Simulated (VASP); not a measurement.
# TlAu3 (Pm-3m) in VASP: single point with PBEsol

Aim: the single point of TlAu3 with PBEsol.

All numbers are computed with VASP 6.6.1; they aren't measurements. Logs are shortened: lines on timing, memory, paths and dates and some standing lists are left out, and cuts for length are marked.

### 1 The cell of the first run

The structure is cubic, space group Pm-3m (No. 221). The conventional cell has a = 4.211 Å, b = 4.211 Å, c = 4.211 Å, α = 90.00°, β = 90.00°, γ = 90.00°. Tl (site symmetry m-3m) has 12 Au at 2.98 Å within 3.9 Å. Within 3.9 Å of Au (site symmetry 4/mmm) lie 4 Tl at 2.98 Å and 8 Au at 2.98 Å.

### 2 Single point, PBEsol

Contents of INCAR:

```
SYSTEM = TlAu3
PREC     = Accurate       ! precision mode
ENCUT    = 520            ! plane-wave cutoff, eV
EDIFF    = 1E-7           ! SCF threshold, eV
ISMEAR   = -1             ! smearing method
SIGMA    = 0.1            ! smearing width, eV
LREAL    = .False.        ! projectors in reciprocal space
LASPH    = .True.         ! aspherical terms in the spheres
NELM     = 60             ! most SCF steps
ALGO     = Normal         ! electronic algorithm
ISIF     = 2              ! what is computed and relaxed
LWAVE    = .False.        ! write WAVECAR
LCHARG   = .True.         ! write CHGCAR
GGA      = PS             ! functional
LELF     = .True.         ! ELF
LVHAR    = .True.       
NBANDS   = 31             ! bands
```

Contents of KPOINTS:

```
regular mesh
0
Gamma
  10 10 10
  0 0 0
```

Contents of POSCAR:

```
TlAu3
1.0
    4.2113905533      0.0000000000      0.0000000000
    0.0000000000      4.2113905533      0.0000000000
    0.0000000000      0.0000000000      4.2113905533
Tl Au
1 3
Direct
    0.0000000000      0.0000000000      0.0000000000
    0.0000000000      0.5000000000      0.5000000000
    0.5000000000      0.0000000000      0.5000000000
    0.5000000000      0.5000000000      0.0000000000
```

Potentials or basis: VASP PAW PBE potentials, release 64 (Tl_d, Au).

Launch:

```bash
> cat potpaw_PBE.64/Tl_d/POTCAR potpaw_PBE.64/Au/POTCAR > POTCAR
> mpirun -np 1 vasp_std > vasp.out
```

OUTCAR:

```text
SYSTEM = TlAu3
   PREC = Accurate
   ENCUT = 520
   EDIFF = 1E-7
   ISMEAR = -1
   LREAL = .False.
   LASPH = .True.
   NELM = 60
   ISIF = 2
   GGA = PS

 ion  position               nearest neighbor table
   1  0.000  0.000  0.000-   2 2.98   3 2.98   4 2.98   2 2.98   3 2.98   2 2.98   4 2.98   2 2.98
                             3 2.98   4 2.98   3 2.98   4 2.98
   2  0.000  0.500  0.500-   1 2.98   3 2.98   4 2.98   1 2.98   4 2.98   1 2.98   3 2.98   1 2.98
                             3 2.98   4 2.98   4 2.98   3 2.98
   3  0.500  0.000  0.500-   1 2.98   2 2.98   4 2.98   1 2.98   4 2.98   2 2.98   4 2.98   4 2.98
                             1 2.98   2 2.98   1 2.98   2 2.98
   4  0.500  0.500  0.000-   1 2.98   2 2.98   3 2.98   2 2.98   3 2.98   1 2.98   3 2.98   3 2.98
                             1 2.98   2 2.98   2 2.98   1 2.98

  LATTYP: Found a simple cubic cell.
 ALAT       =     4.2113905533

  Lattice vectors:

 A1 = (   4.2113905533,   0.0000000000,   0.0000000000)
 A2 = (   0.0000000000,   4.2113905533,   0.0000000000)
 A3 = (   0.0000000000,   0.0000000000,   4.2113905533)

Analysis of symmetry for initial positions (statically):
=====================================================================
 Subroutine PRICEL returns:
 Original cell was already a primitive cell.

 Routine SETGRP: Setting up the symmetry group for a
 simple cubic supercell.

 Subroutine GETGRP returns: Found 48 space group operations
 (whereof 48 operations were pure point group operations)
 out of a pool of 48 trial point group operations.

The static configuration has the point symmetry O_h .

Analysis of symmetry for dynamics (positions and initial velocities):
=====================================================================
 Subroutine PRICEL returns:
 Original cell was already a primitive cell.

 Routine SETGRP: Setting up the symmetry group for a
 simple cubic supercell.

 Subroutine GETGRP returns: Found 48 space group operations
 (whereof 48 operations were pure point group operations)
 out of a pool of 48 trial point group operations.

The dynamic configuration has the point symmetry O_h .

 Subroutine INISYM returns: Found 48 space group operations
 (whereof 48 operations are pure point group operations),
 and found     1 'primitive' translations

----------------------------------------------------------------------------------------

                                     Primitive cell

  volume of cell :      74.6924

  direct lattice vectors                    reciprocal lattice vectors
     4.211390553  0.000000000  0.000000000     0.237451262  0.000000000  0.000000000
     0.000000000  4.211390553  0.000000000     0.000000000  0.237451262  0.000000000
     0.000000000  0.000000000  4.211390553     0.000000000  0.000000000  0.237451262

  length of vectors
     4.211390553  4.211390553  4.211390553     0.237451262  0.237451262  0.237451262

  position of ions in fractional coordinates (direct lattice)
     0.000000000  0.000000000  0.000000000
     0.000000000  0.500000000  0.500000000
     0.500000000  0.000000000  0.500000000
     0.500000000  0.500000000  0.000000000

  ion indices of the primitive-cell ions
   primitive index   ion index
                 1           1
                 2           2
                 3           3
                 4           4

----------------------------------------------------------------------------------------

 KPOINTS: regular mesh

Automatic generation of k-mesh.
 Grid dimensions read from file:
 generate k-points for:   10   10   10

 Generating k-lattice:

  Cartesian coordinates                     Fractional coordinates (reciprocal lattice)
     0.023745126  0.000000000  0.000000000     0.100000000  0.000000000  0.000000000
     0.000000000  0.023745126  0.000000000     0.000000000  0.100000000  0.000000000
     0.000000000  0.000000000  0.023745126     0.000000000  0.000000000  0.100000000

  Length of vectors
     0.023745126  0.023745126  0.023745126

  Shift w.r.t. Gamma in fractional coordinates (k-lattice)
     0.000000000  0.000000000  0.000000000

 Subroutine IBZKPT returns following result:
 ===========================================

 Found     56 irreducible k-points:

 Following reciprocal coordinates:
            Coordinates               Weight
  0.000000  0.000000  0.000000      1.000000
  0.100000  0.000000  0.000000      6.000000
  0.200000  0.000000  0.000000      6.000000
  0.300000  0.000000  0.000000      6.000000
  0.400000  0.000000  0.000000      6.000000
  0.500000  0.000000  0.000000      3.000000
[... 16 lines left out ...]
  0.200000  0.100000  0.100000     24.000000
  0.300000  0.100000  0.100000     24.000000
 [... further k-points ...]
   k-points           NKPTS =     56   k-points in BZ     NKDIM =     56   number of bands    NBANDS=     31
   number of dos      NEDOS =    301   number of ions     NIONS =      4
   total plane-waves  NPLWV =  32768
   dimension x,y,z NGX =    32 NGY =   32 NGZ =   32
   dimension x,y,z NGXF=    64 NGYF=   64 NGZF=   64
   ions per type =               1   3
   NGX,Y,Z   is equivalent  to a cutoff of  12.63, 12.63, 12.63 a.u.
   NGXF,Y,Z  is equivalent  to a cutoff of  25.26, 25.26, 25.26 a.u.
 SYSTEM =  TlAu3
   PREC   = accura    normal or accurate (medium, high low for compatibility)
   ISTART =      0    job   : 0-new  1-cont  2-samecut
   ICHARG =      2    charge: 1-file 2-atom 10-const
   ISPIN  =      1    spin polarized calculation?
   LNONCOLLINEAR =      F non collinear calculations
   LSORBIT =      F    spin-orbit coupling
   LASPH  =      T    aspherical Exc in radial PAW
   ENCUT  =  520.0 eV  38.22 Ry    6.18 a.u.   7.83  7.83  7.83*2*pi/ulx,y,z
   NELM   =     60;   NELMIN=  2; NELMDL= -5     # of ELM steps
   EDIFF  = 0.1E-06   stopping-criterion for ELM
   LREAL  =      F    real-space projection
   EDIFFG = 0.1E-05   stopping-criterion for IOM
   NSW    =      0    number of steps for IOM
   IBRION =     -1    ionic relax: 0-MD 1-quasi-New 2-CG
   NFREE  =      0    steps in history (QN), initial steepest desc. (CG)
   ISIF   =      2    stress and relaxation
   ISYM   =      2    0-nonsym 1-usesym 2-fastsym
   POTIM  = 0.5000    time-step for ionic-motion
   TEBEG  =    0.0;   TEEND  =   0.0 temperature during run
   PSTRESS=    0.0 pullay stress
   NELECT =      46.0000    total number of electrons
   NUPDOWN=      -1.0000    fix difference up-down
   EMIN   =  10.00;   EMAX   =-10.00  energy-range for DOS
   EFERMI =   0.00;   METHOD = LEGACY
   ISMEAR =    -1;   SIGMA  =   0.10  broadening in eV -4-tet -1-fermi 0-gaus
   EFERMI_NEDOS =   21; number of points for ismear=-14 and -15
   IALGO  =     38    algorithm
   IMIX   =      4    mixing-type and parameters
     AMIX     =   0.40;   BMIX     =  1.00
     AMIX_MAG =   1.60;   BMIX_MAG =  1.00
  volume/ion in A,a.u.               =      18.67       126.01
  Fermi-wavevector in a.u.,A,eV,Ry     =   1.392842  2.632090 26.395431  1.940009
  Thomas-Fermi vector in A             =   2.516546
   LORBIT       =      0    0 simple, 1 ext, 2 COOP (PROOUT), +10 PAW based schemes
   GGA     = PS    functional components
   LHFCALC =     F    Hartree Fock is set to
   AEXX    =    0.0000 exact exchange contribution
   IVDW    =     0    specifies the selected vdW correction
   LEPSILON=     F    determine dielectric tensor
   LRPA    =     F    only Hartree local field effects (RPA)
 non-spin polarized calculation
  energy-cutoff  :      520.00
  volume of cell :       74.69
 maximum number of plane-waves:      2040
 NGX is ok and might be reduce to    32
   NGX = 15   NGY = 15   NGZ = 15

 number of electron      46.0000010 magnetization

 Free energy of the ion-electron system (eV)
  ---------------------------------------------------
  ext. energy  EPLUGINS =         0.00000000
  ---------------------------------------------------
  free energy    TOTEN  =       -13.99162183 eV

  energy without entropy =      -13.94104471  energy(sigma->0) =      -13.96633327

 E-fermi :   9.1264     XC(G=0): -12.4340

 val. band max:        9.1162357797   @ k =   0.2000   0.1000   0.1000
 cond. band min:       9.1309253095   @ k =   0.1000   0.0000   0.0000
 fundamental gap:      0.0146895298
 Fermi energy:         9.1263902398

 k-point     1 :       0.0000    0.0000    0.0000
  band No.  band energies     occupation
      1      -2.7400      2.00000
      2      -2.7400      2.00000
      3      -2.6289      2.00000
      4      -2.6289      2.00000
      5      -2.6289      2.00000
      6      -1.5914      2.00000
[... 23 lines left out ...]
     30      16.8923      0.00000
     31      17.7844      0.00000

 k-point     2 :       0.1000    0.0000    0.0000
  band No.  band energies     occupation
      1      -2.7296      2.00000
      2      -2.7201      2.00000
      3      -2.6260      2.00000
      4      -2.6203      2.00000
      5      -2.6203      2.00000
      6      -1.4889      2.00000
[... 23 lines left out ...]
     30      16.8752      0.00000
     31      17.4905      0.00000

 k-point     3 :       0.2000    0.0000    0.0000
  band No.  band energies     occupation
      1      -2.7024      2.00000
      2      -2.6691      2.00000
      3      -2.6185      2.00000
      4      -2.5975      2.00000
      5      -2.5975      2.00000
      6      -1.1822      2.00000
[... 23 lines left out ...]
     30      16.8947      0.00000
     31      16.9147      0.00000

 k-point     4 :       0.3000    0.0000    0.0000
  band No.  band energies     occupation
      1      -2.6686      2.00000
      2      -2.6091      2.00000
      3      -2.6077      2.00000
      4      -2.5686      2.00000
      5      -2.5686      2.00000
      6      -0.6816      2.00000
[... 23 lines left out ...]
     30      16.3561      0.00000
     31      17.9005      0.00000

 k-point     5 :       0.4000    0.0000    0.0000
  band No.  band energies     occupation
      1      -2.6412      2.00000
      2      -2.6014      2.00000
      3      -2.5587      2.00000
      4      -2.5448      2.00000
      5      -2.5448      2.00000
      6      -0.0334      2.00000
[... 23 lines left out ...]
     30      16.4489      0.00000
     31      20.2021      0.00000
[... 542 lines left out ...]
     30      16.8685      0.00000
     31      16.8685      0.00000

 k-point    22 :       0.1000    0.1000    0.1000
  band No.  band energies     occupation
      1      -2.6981      2.00000
      2      -2.6981      2.00000
      3      -2.6108      2.00000
      4      -2.6108      2.00000
      5      -2.6096      2.00000
      6      -1.2847      2.00000
[... 23 lines left out ...]
     30      16.7737      0.00000
     31      17.7315      0.00000

 k-point    23 :       0.2000    0.1000    0.1000
  band No.  band energies     occupation
      1      -2.6785      2.00000
      2      -2.6518      2.00000
      3      -2.6017      2.00000
      4      -2.5940      2.00000
      5      -2.5898      2.00000
      6      -0.9829      2.00000
[... 23 lines left out ...]
     30      17.4069      0.00000
     31      17.9303      0.00000

 k-point    24 :       0.3000    0.1000    0.1000
  band No.  band energies     occupation
      1      -2.6496      2.00000
      2      -2.6096      2.00000
      3      -2.5819      2.00000
      4      -2.5684      2.00000
      5      -2.5674      2.00000
      6      -0.4975      2.00000
[... 23 lines left out ...]
     30      17.6304      0.00000
     31      17.8680      0.00000

 [... further k-points ...]
[... 5 lines left out ...]
  --------------------------------------------------------------------------------------
  -------------------------------------------------------------------------------------
  Total       -0.0659098     -0.0659098     -0.0659098     -0.0000000      0.0000000      0.0000000
  in kB       -1.4137864     -1.4137864     -1.4137864     -0.0000000      0.0000000      0.0000000
  external PRESSURE =      -1.4137864 kB  Pullay stress =       0.0000000 kB

 VOLUME and BASIS-vectors are now :
 -----------------------------------------------------------------------------
  energy-cutoff  :      520.00
  volume of cell :       74.69
      direct lattice vectors                 reciprocal lattice vectors
     4.211390553  0.000000000  0.000000000     0.237451262  0.000000000  0.000000000
     0.000000000  4.211390553  0.000000000     0.000000000  0.237451262  0.000000000
     0.000000000  0.000000000  4.211390553     0.000000000  0.000000000  0.237451262

 POSITION                                       TOTAL-FORCE (eV/Angst)
 -----------------------------------------------------------------------------------
      0.00000      0.00000      0.00000         0.000000      0.000000      0.000000
      0.00000      2.10570      2.10570         0.000000      0.000000      0.000000
      2.10570      0.00000      2.10570         0.000000      0.000000      0.000000
      2.10570      2.10570      0.00000         0.000000      0.000000      0.000000
 -----------------------------------------------------------------------------------
    total drift:                                0.000000     -0.000000     -0.000000

  FREE ENERGIE OF THE ION-ELECTRON SYSTEM (eV)
  ---------------------------------------------------
  free  energy   TOTEN  =       -13.9916218290 eV

  energy  without entropy=      -13.9410447053  energy(sigma->0) =      -13.96633327
```

Run time: 65 s. Hardware: 1 thread of Intel Xeon Platinum 8488C (Sapphire Rapids), shared host; peak memory 0.25 GiB.

Results:

| Item | Value |
| --- | --- |
| Free energy | -13.9916 eV |
| Pressure | -0.1 GPa |
| Band gap on the k mesh | zero (band 23 reaches 10.69 eV, above the bottom of band 24 at 7.65 eV) |

Levels at points of the mesh, in eV from the Fermi level:
```csv
k point,band 21,band 22,band 23,band 24,band 25,band 26
"(0.00, 0.00, 0.00)",-2.10,-0.39,-0.39,-0.39,1.57,3.87
"(0.50, 0.00, 0.00)",-2.94,-2.09,1.21,3.49,3.88,3.88
"(0.50, 0.50, 0.00)",-2.93,-2.59,-1.09,-1.09,5.00,6.41
"(0.50, 0.50, 0.50)",-2.39,-2.39,-2.39,-1.13,-0.57,1.39
```

Caveat: the PAW data sets were made with another functional, which shifts forces and pressure a little; spin-orbit coupling is left out, which moves the levels of the heavy elements.
